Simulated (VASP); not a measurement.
# LuNi2B2C (I4/mmm) in VASP: single point with PBEsol

Aim: the single point of LuNi2B2C with PBEsol.

Program: VASP 6.6.1. These are calculated values, not measurements. Logs are shortened: lines on timing, memory, paths and dates and some standing lists are left out, and cuts for length are marked.

## (1) The cell of the first run

Symmetry: I4/mmm, No. 139, tetragonal system. Conventional cell: a = 3.466 Å, b = 3.466 Å, c = 10.546 Å, α = 90.00°, β = 90.00°, γ = 90.00°. Lu (site symmetry 4/mmm) has 4 C at 2.45 Å as nearest neighbours. Ni (site symmetry -4m2) has 4 B at 2.08 Å as nearest neighbours. B (site symmetry 4mm) is surrounded by 1 C at 1.49 Å. C (site symmetry 4/mmm) has 2 B at 1.49 Å as nearest neighbours.

The cell is a database's computed one.

## (2) Single point, PBEsol (cutoff)

Contents of INCAR:

```
SYSTEM = LuNi2B2C
PREC = Accurate
ENCUT = 520
EDIFF = 1E-6
ISMEAR = 0
SIGMA = 0.1
LREAL = .FALSE.
LASPH = .TRUE.
NELM = 100
ALGO = Fast
ISIF = 2
LWAVE = .FALSE.
LCHARG = .TRUE.
GGA = PS
LELF = .TRUE.
LVHAR = .TRUE.
NBANDS = 36
```

Contents of KPOINTS:

```
Automatic mesh
0
G
  12 12 12
  0 0 0
```

Contents of POSCAR:

```
LuNi2B2C
1.0
   -1.7330080000      1.7330080000      5.2731900000
    1.7330080000     -1.7330080000      5.2731900000
    1.7330080000      1.7330080000     -5.2731900000
Lu Ni B C
1 2 2 1
Direct
    0.0000000000      0.0000000000      0.0000000000
    0.7500000000      0.2500000000      0.5000000000
    0.2500000000      0.7500000000      0.5000000000
    0.3590180000      0.3590180000      0.0000000000
    0.6409820000      0.6409820000      0.0000000000
    0.5000000000      0.5000000000      0.0000000000
```

Potentials or basis: VASP PAW PBE potentials, release 64 (Lu, Ni, B, C).

Command:

```sh
$ cat potpaw_PBE.64/Lu/POTCAR potpaw_PBE.64/Ni/POTCAR potpaw_PBE.64/B/POTCAR potpaw_PBE.64/C/POTCAR > POTCAR
$ mpirun -np 1 vasp_std > vasp.out
```

OUTCAR:

```text
SYSTEM = LuNi2B2C
   PREC = Accurate
   ENCUT = 520
   EDIFF = 1E-6
   ISMEAR = 0
   LREAL = .FALSE.
   LASPH = .TRUE.
   NELM = 100
   ISIF = 2
   GGA = PS

 ion  position               nearest neighbor table
   1  0.000  0.000  0.000-   6 2.45   6 2.45   6 2.45   6 2.45   5 2.87   5 2.87   4 2.87   5 2.87
                             4 2.87   5 2.87   4 2.87   4 2.87   2 3.16   2 3.16   2 3.16   3 3.16
   2  0.750  0.250  0.500-   4 2.08   5 2.08   4 2.08   5 2.08   3 2.45   3 2.45   3 2.45   3 2.45
                             1 3.16   1 3.16   1 3.16   1 3.16
   3  0.250  0.750  0.500-   4 2.08   5 2.08   4 2.08   5 2.08   2 2.45   2 2.45   2 2.45   2 2.45
                             1 3.16   1 3.16   1 3.16   1 3.16
   4  0.359  0.359  0.000-   6 1.49   3 2.08   2 2.08   3 2.08   2 2.08   1 2.87   1 2.87   1 2.87
                             1 2.87
   5  0.641  0.641  0.000-   6 1.49   2 2.08   3 2.08   2 2.08   3 2.08   1 2.87   1 2.87   1 2.87
                             1 2.87
   6  0.500  0.500  0.000-   4 1.49   5 1.49   1 2.45   1 2.45   1 2.45   1 2.45

  LATTYP: Found a body centered tetragonal cell.
 ALAT       =     3.4660160000
 C/A-ratio  =     3.0427961094

  Lattice vectors:

 A1 = (  -1.7330080000,   1.7330080000,   5.2731900000)
 A2 = (   1.7330080000,  -1.7330080000,   5.2731900000)
 A3 = (   1.7330080000,   1.7330080000,  -5.2731900000)

Analysis of symmetry for initial positions (statically):
=====================================================================
 Subroutine PRICEL returns:
 Original cell was already a primitive cell.

 Routine SETGRP: Setting up the symmetry group for a
 body centered tetragonal supercell.

 Subroutine GETGRP returns: Found 16 space group operations
 (whereof 16 operations were pure point group operations)
 out of a pool of 16 trial point group operations.

The static configuration has the point symmetry D_4h.

Analysis of symmetry for dynamics (positions and initial velocities):
=====================================================================
 Subroutine PRICEL returns:
 Original cell was already a primitive cell.

 Routine SETGRP: Setting up the symmetry group for a
 body centered tetragonal supercell.

 Subroutine GETGRP returns: Found 16 space group operations
 (whereof 16 operations were pure point group operations)
 out of a pool of 16 trial point group operations.

The dynamic configuration has the point symmetry D_4h.

 Subroutine INISYM returns: Found 16 space group operations
 (whereof 16 operations are pure point group operations),
 and found     1 'primitive' translations

----------------------------------------------------------------------------------------

                                     Primitive cell

  volume of cell :      63.3482

  direct lattice vectors                    reciprocal lattice vectors
    -1.733008000  1.733008000  5.273190000     0.000000000  0.288515691  0.094819265
     1.733008000 -1.733008000  5.273190000     0.288515691  0.000000000  0.094819265
     1.733008000  1.733008000 -5.273190000     0.288515691  0.288515691  0.000000000

  length of vectors
     5.814908962  5.814908962  5.814908962     0.303697212  0.303697212  0.408022803

  position of ions in fractional coordinates (direct lattice)
     0.000000000  0.000000000  0.000000000
     0.750000000  0.250000000  0.500000000
     0.250000000  0.750000000  0.500000000
     0.359018000  0.359018000  0.000000000
     0.640982000  0.640982000  0.000000000
     0.500000000  0.500000000  0.000000000

  ion indices of the primitive-cell ions
   primitive index   ion index
                 1           1
                 2           2
                 3           3
                 4           4
                 5           5
                 6           6

----------------------------------------------------------------------------------------

 KPOINTS: Automatic mesh

Automatic generation of k-mesh.
 Grid dimensions read from file:
 generate k-points for:   12   12   12

 Generating k-lattice:

  Cartesian coordinates                     Fractional coordinates (reciprocal lattice)
     0.000000000  0.024042974  0.007901605     0.083333333  0.000000000  0.000000000
     0.024042974  0.000000000  0.007901605     0.000000000  0.083333333  0.000000000
     0.024042974  0.024042974  0.000000000     0.000000000  0.000000000  0.083333333

  Length of vectors
     0.025308101  0.025308101  0.034001900

  Shift w.r.t. Gamma in fractional coordinates (k-lattice)
     0.000000000  0.000000000  0.000000000

 Subroutine IBZKPT returns following result:
 ===========================================

 Found    163 irreducible k-points:

 Following reciprocal coordinates:
            Coordinates               Weight
  0.000000  0.000000  0.000000      1.000000
  0.083333 -0.000000  0.000000      8.000000
  0.166667 -0.000000  0.000000      8.000000
  0.250000 -0.000000  0.000000      8.000000
  0.333333 -0.000000  0.000000      8.000000
  0.416667 -0.000000  0.000000      8.000000
[... 16 lines left out ...]
  0.500000  0.166667  0.000000     16.000000
 -0.416667  0.166667 -0.000000     16.000000
 [... further k-points ...]
   k-points           NKPTS =    163   k-points in BZ     NKDIM =    163   number of bands    NBANDS=     36
   number of dos      NEDOS =    301   number of ions     NIONS =      6
   total plane-waves  NPLWV = 110592
   dimension x,y,z NGX =    48 NGY =   48 NGZ =   48
   dimension x,y,z NGXF=    96 NGYF=   96 NGZF=   96
   ions per type =               1   2   2   1
   NGX,Y,Z   is equivalent  to a cutoff of  13.72, 13.72, 13.72 a.u.
   NGXF,Y,Z  is equivalent  to a cutoff of  27.45, 27.45, 27.45 a.u.
 SYSTEM =  LuNi2B2C
   PREC   = accura    normal or accurate (medium, high low for compatibility)
   ISTART =      0    job   : 0-new  1-cont  2-samecut
   ICHARG =      2    charge: 1-file 2-atom 10-const
   ISPIN  =      1    spin polarized calculation?
   LNONCOLLINEAR =      F non collinear calculations
   LSORBIT =      F    spin-orbit coupling
   LASPH  =      T    aspherical Exc in radial PAW
   ENCUT  =  520.0 eV  38.22 Ry    6.18 a.u.  10.81 10.81 10.81*2*pi/ulx,y,z
   NELM   =    100;   NELMIN=  2; NELMDL= -5     # of ELM steps
   EDIFF  = 0.1E-05   stopping-criterion for ELM
   LREAL  =      F    real-space projection
   EDIFFG = 0.1E-04   stopping-criterion for IOM
   NSW    =      0    number of steps for IOM
   IBRION =     -1    ionic relax: 0-MD 1-quasi-New 2-CG
   NFREE  =      0    steps in history (QN), initial steepest desc. (CG)
   ISIF   =      2    stress and relaxation
   ISYM   =      2    0-nonsym 1-usesym 2-fastsym
   POTIM  = 0.5000    time-step for ionic-motion
   TEBEG  =    0.0;   TEEND  =   0.0 temperature during run
   PSTRESS=    0.0 pullay stress
   NELECT =      55.0000    total number of electrons
   NUPDOWN=      -1.0000    fix difference up-down
   EMIN   =  10.00;   EMAX   =-10.00  energy-range for DOS
   EFERMI =   0.00;   METHOD = LEGACY
   ISMEAR =     0;   SIGMA  =   0.10  broadening in eV -4-tet -1-fermi 0-gaus
   EFERMI_NEDOS =   21; number of points for ismear=-14 and -15
   IALGO  =     68    algorithm
   IMIX   =      4    mixing-type and parameters
     AMIX     =   0.40;   BMIX     =  1.00
     AMIX_MAG =   1.60;   BMIX_MAG =  1.00
  volume/ion in A,a.u.               =      10.56        71.25
  Fermi-wavevector in a.u.,A,eV,Ry     =   1.561772  2.951321 33.186389  2.439131
  Thomas-Fermi vector in A             =   2.664788
   LORBIT       =      0    0 simple, 1 ext, 2 COOP (PROOUT), +10 PAW based schemes
   GGA     = PS    functional components
   LHFCALC =     F    Hartree Fock is set to
   AEXX    =    0.0000 exact exchange contribution
   IVDW    =     0    specifies the selected vdW correction
   LEPSILON=     F    determine dielectric tensor
   LRPA    =     F    only Hartree local field effects (RPA)
 non-spin polarized calculation
 RMM-DIIS sequential band-by-band and
 Gauss-broadening in eV      SIGMA  =   0.10
  energy-cutoff  :      520.00
  volume of cell :       63.35
 maximum number of plane-waves:      1760
 NGX is ok and might be reduce to    48
   NGX = 21   NGY = 21   NGZ = 21

 number of electron      54.9999999 magnetization

 Free energy of the ion-electron system (eV)
  ---------------------------------------------------
  ext. energy  EPLUGINS =         0.00000000
  ---------------------------------------------------
  free energy    TOTEN  =       -44.12112321 eV

  energy without entropy =      -44.10316429  energy(sigma->0) =      -44.11214375

 E-fermi :   6.7990     XC(G=0): -12.7069

 val. band max:        6.7960075947   @ k =   0.4167   0.4167   0.0833
 cond. band min:       6.8016059281   @ k =   0.3333   0.2500   0.0833
 fundamental gap:      0.0055983334
 Fermi energy:         6.7989993911

 k-point     1 :       0.0000    0.0000    0.0000
  band No.  band energies     occupation
      1     -49.1685      2.00000
      2     -19.8902      2.00000
      3     -19.7931      2.00000
      4     -19.7931      2.00000
      5      -7.2417      2.00000
      6      -2.1626      2.00000
[... 28 lines left out ...]
     35      13.4730      0.00000
     36      13.7095      0.00000

 k-point     2 :       0.0833   -0.0000    0.0000
  band No.  band energies     occupation
      1     -49.1678      2.00000
      2     -19.8877      2.00000
      3     -19.8177      2.00000
      4     -19.7900      2.00000
      5      -7.1615      2.00000
      6      -2.3386      2.00000
[... 28 lines left out ...]
     35      13.4728      0.00000
     36      13.6525      0.00000
[... 817 lines left out ...]
     35      12.7756      0.00000
     36      14.4681      0.00000

 k-point    24 :      -0.4167    0.1667   -0.0000
  band No.  band energies     occupation
      1     -49.1559      2.00000
      2     -20.1025      2.00000
      3     -19.8468      2.00000
      4     -19.8311      2.00000
      5      -6.0171      2.00000
      6      -2.2966      2.00000
[... 28 lines left out ...]
     35      12.6358      0.00000
     36      14.0453      0.00000

 [... further k-points ...]

------------------------ aborting loop because EDIFF is reached ----------------------------------------

  FORCE on cell =-STRESS in cart. coord.  units (eV):
  Direction    XX          YY          ZZ          XY          YZ          ZX
  --------------------------------------------------------------------------------------
  -------------------------------------------------------------------------------------
  Total       -2.3287357     -2.3287357     -1.4380775      0.0000000      0.0000000     -0.0000000
  in kB      -58.8974145    -58.8974145    -36.3712589      0.0000000      0.0000000     -0.0000000
  external PRESSURE =     -51.3886960 kB  Pullay stress =       0.0000000 kB

 VOLUME and BASIS-vectors are now :
 -----------------------------------------------------------------------------
  energy-cutoff  :      520.00
  volume of cell :       63.35
      direct lattice vectors                 reciprocal lattice vectors
    -1.733008000  1.733008000  5.273190000     0.000000000  0.288515691  0.094819265
     1.733008000 -1.733008000  5.273190000     0.288515691  0.000000000  0.094819265
     1.733008000  1.733008000 -5.273190000     0.288515691  0.288515691  0.000000000

 POSITION                                       TOTAL-FORCE (eV/Angst)
 -----------------------------------------------------------------------------------
      0.00000      0.00000      0.00000        -0.000000     -0.000000      0.000000
     -0.00000      1.73301      2.63659        -0.000000     -0.000000      0.000000
      1.73301     -0.00000      2.63659        -0.000000     -0.000000      0.000000
      0.00000      0.00000      3.78634        -0.000000     -0.000000     -0.372364
      0.00000      0.00000      6.76004         0.000000      0.000000      0.372364
      0.00000      0.00000      5.27319        -0.000000     -0.000000      0.000000
 -----------------------------------------------------------------------------------
    total drift:                                0.000000     -0.000000      0.000000

  FREE ENERGIE OF THE ION-ELECTRON SYSTEM (eV)
  ---------------------------------------------------
  free  energy   TOTEN  =       -44.1211232087 eV

  energy  without entropy=      -44.1031642943  energy(sigma->0) =      -44.11214375
```

Wall time 37 min (1 thread of Intel Xeon Platinum 8488C (Sapphire Rapids), shared host); peak memory 0.65 GiB.

What came out:

* Free energy: -44.1211 eV
* Pressure: -5.1 GPa
* Largest force: 0.372 eV/Å
* Band gap on the k mesh: none (metal or under the smearing width)

Forces in eV/Å, atoms in the order of the input:
```
Lu   0.000  0.000  0.000
Ni   0.000  0.000  0.000
Ni   0.000  0.000  0.000
B    0.000  0.000 -0.372
B    0.000  0.000  0.372
C    0.000  0.000  0.000
```

Caveat: the PAW data sets were made with another functional, which shifts forces and pressure a little.
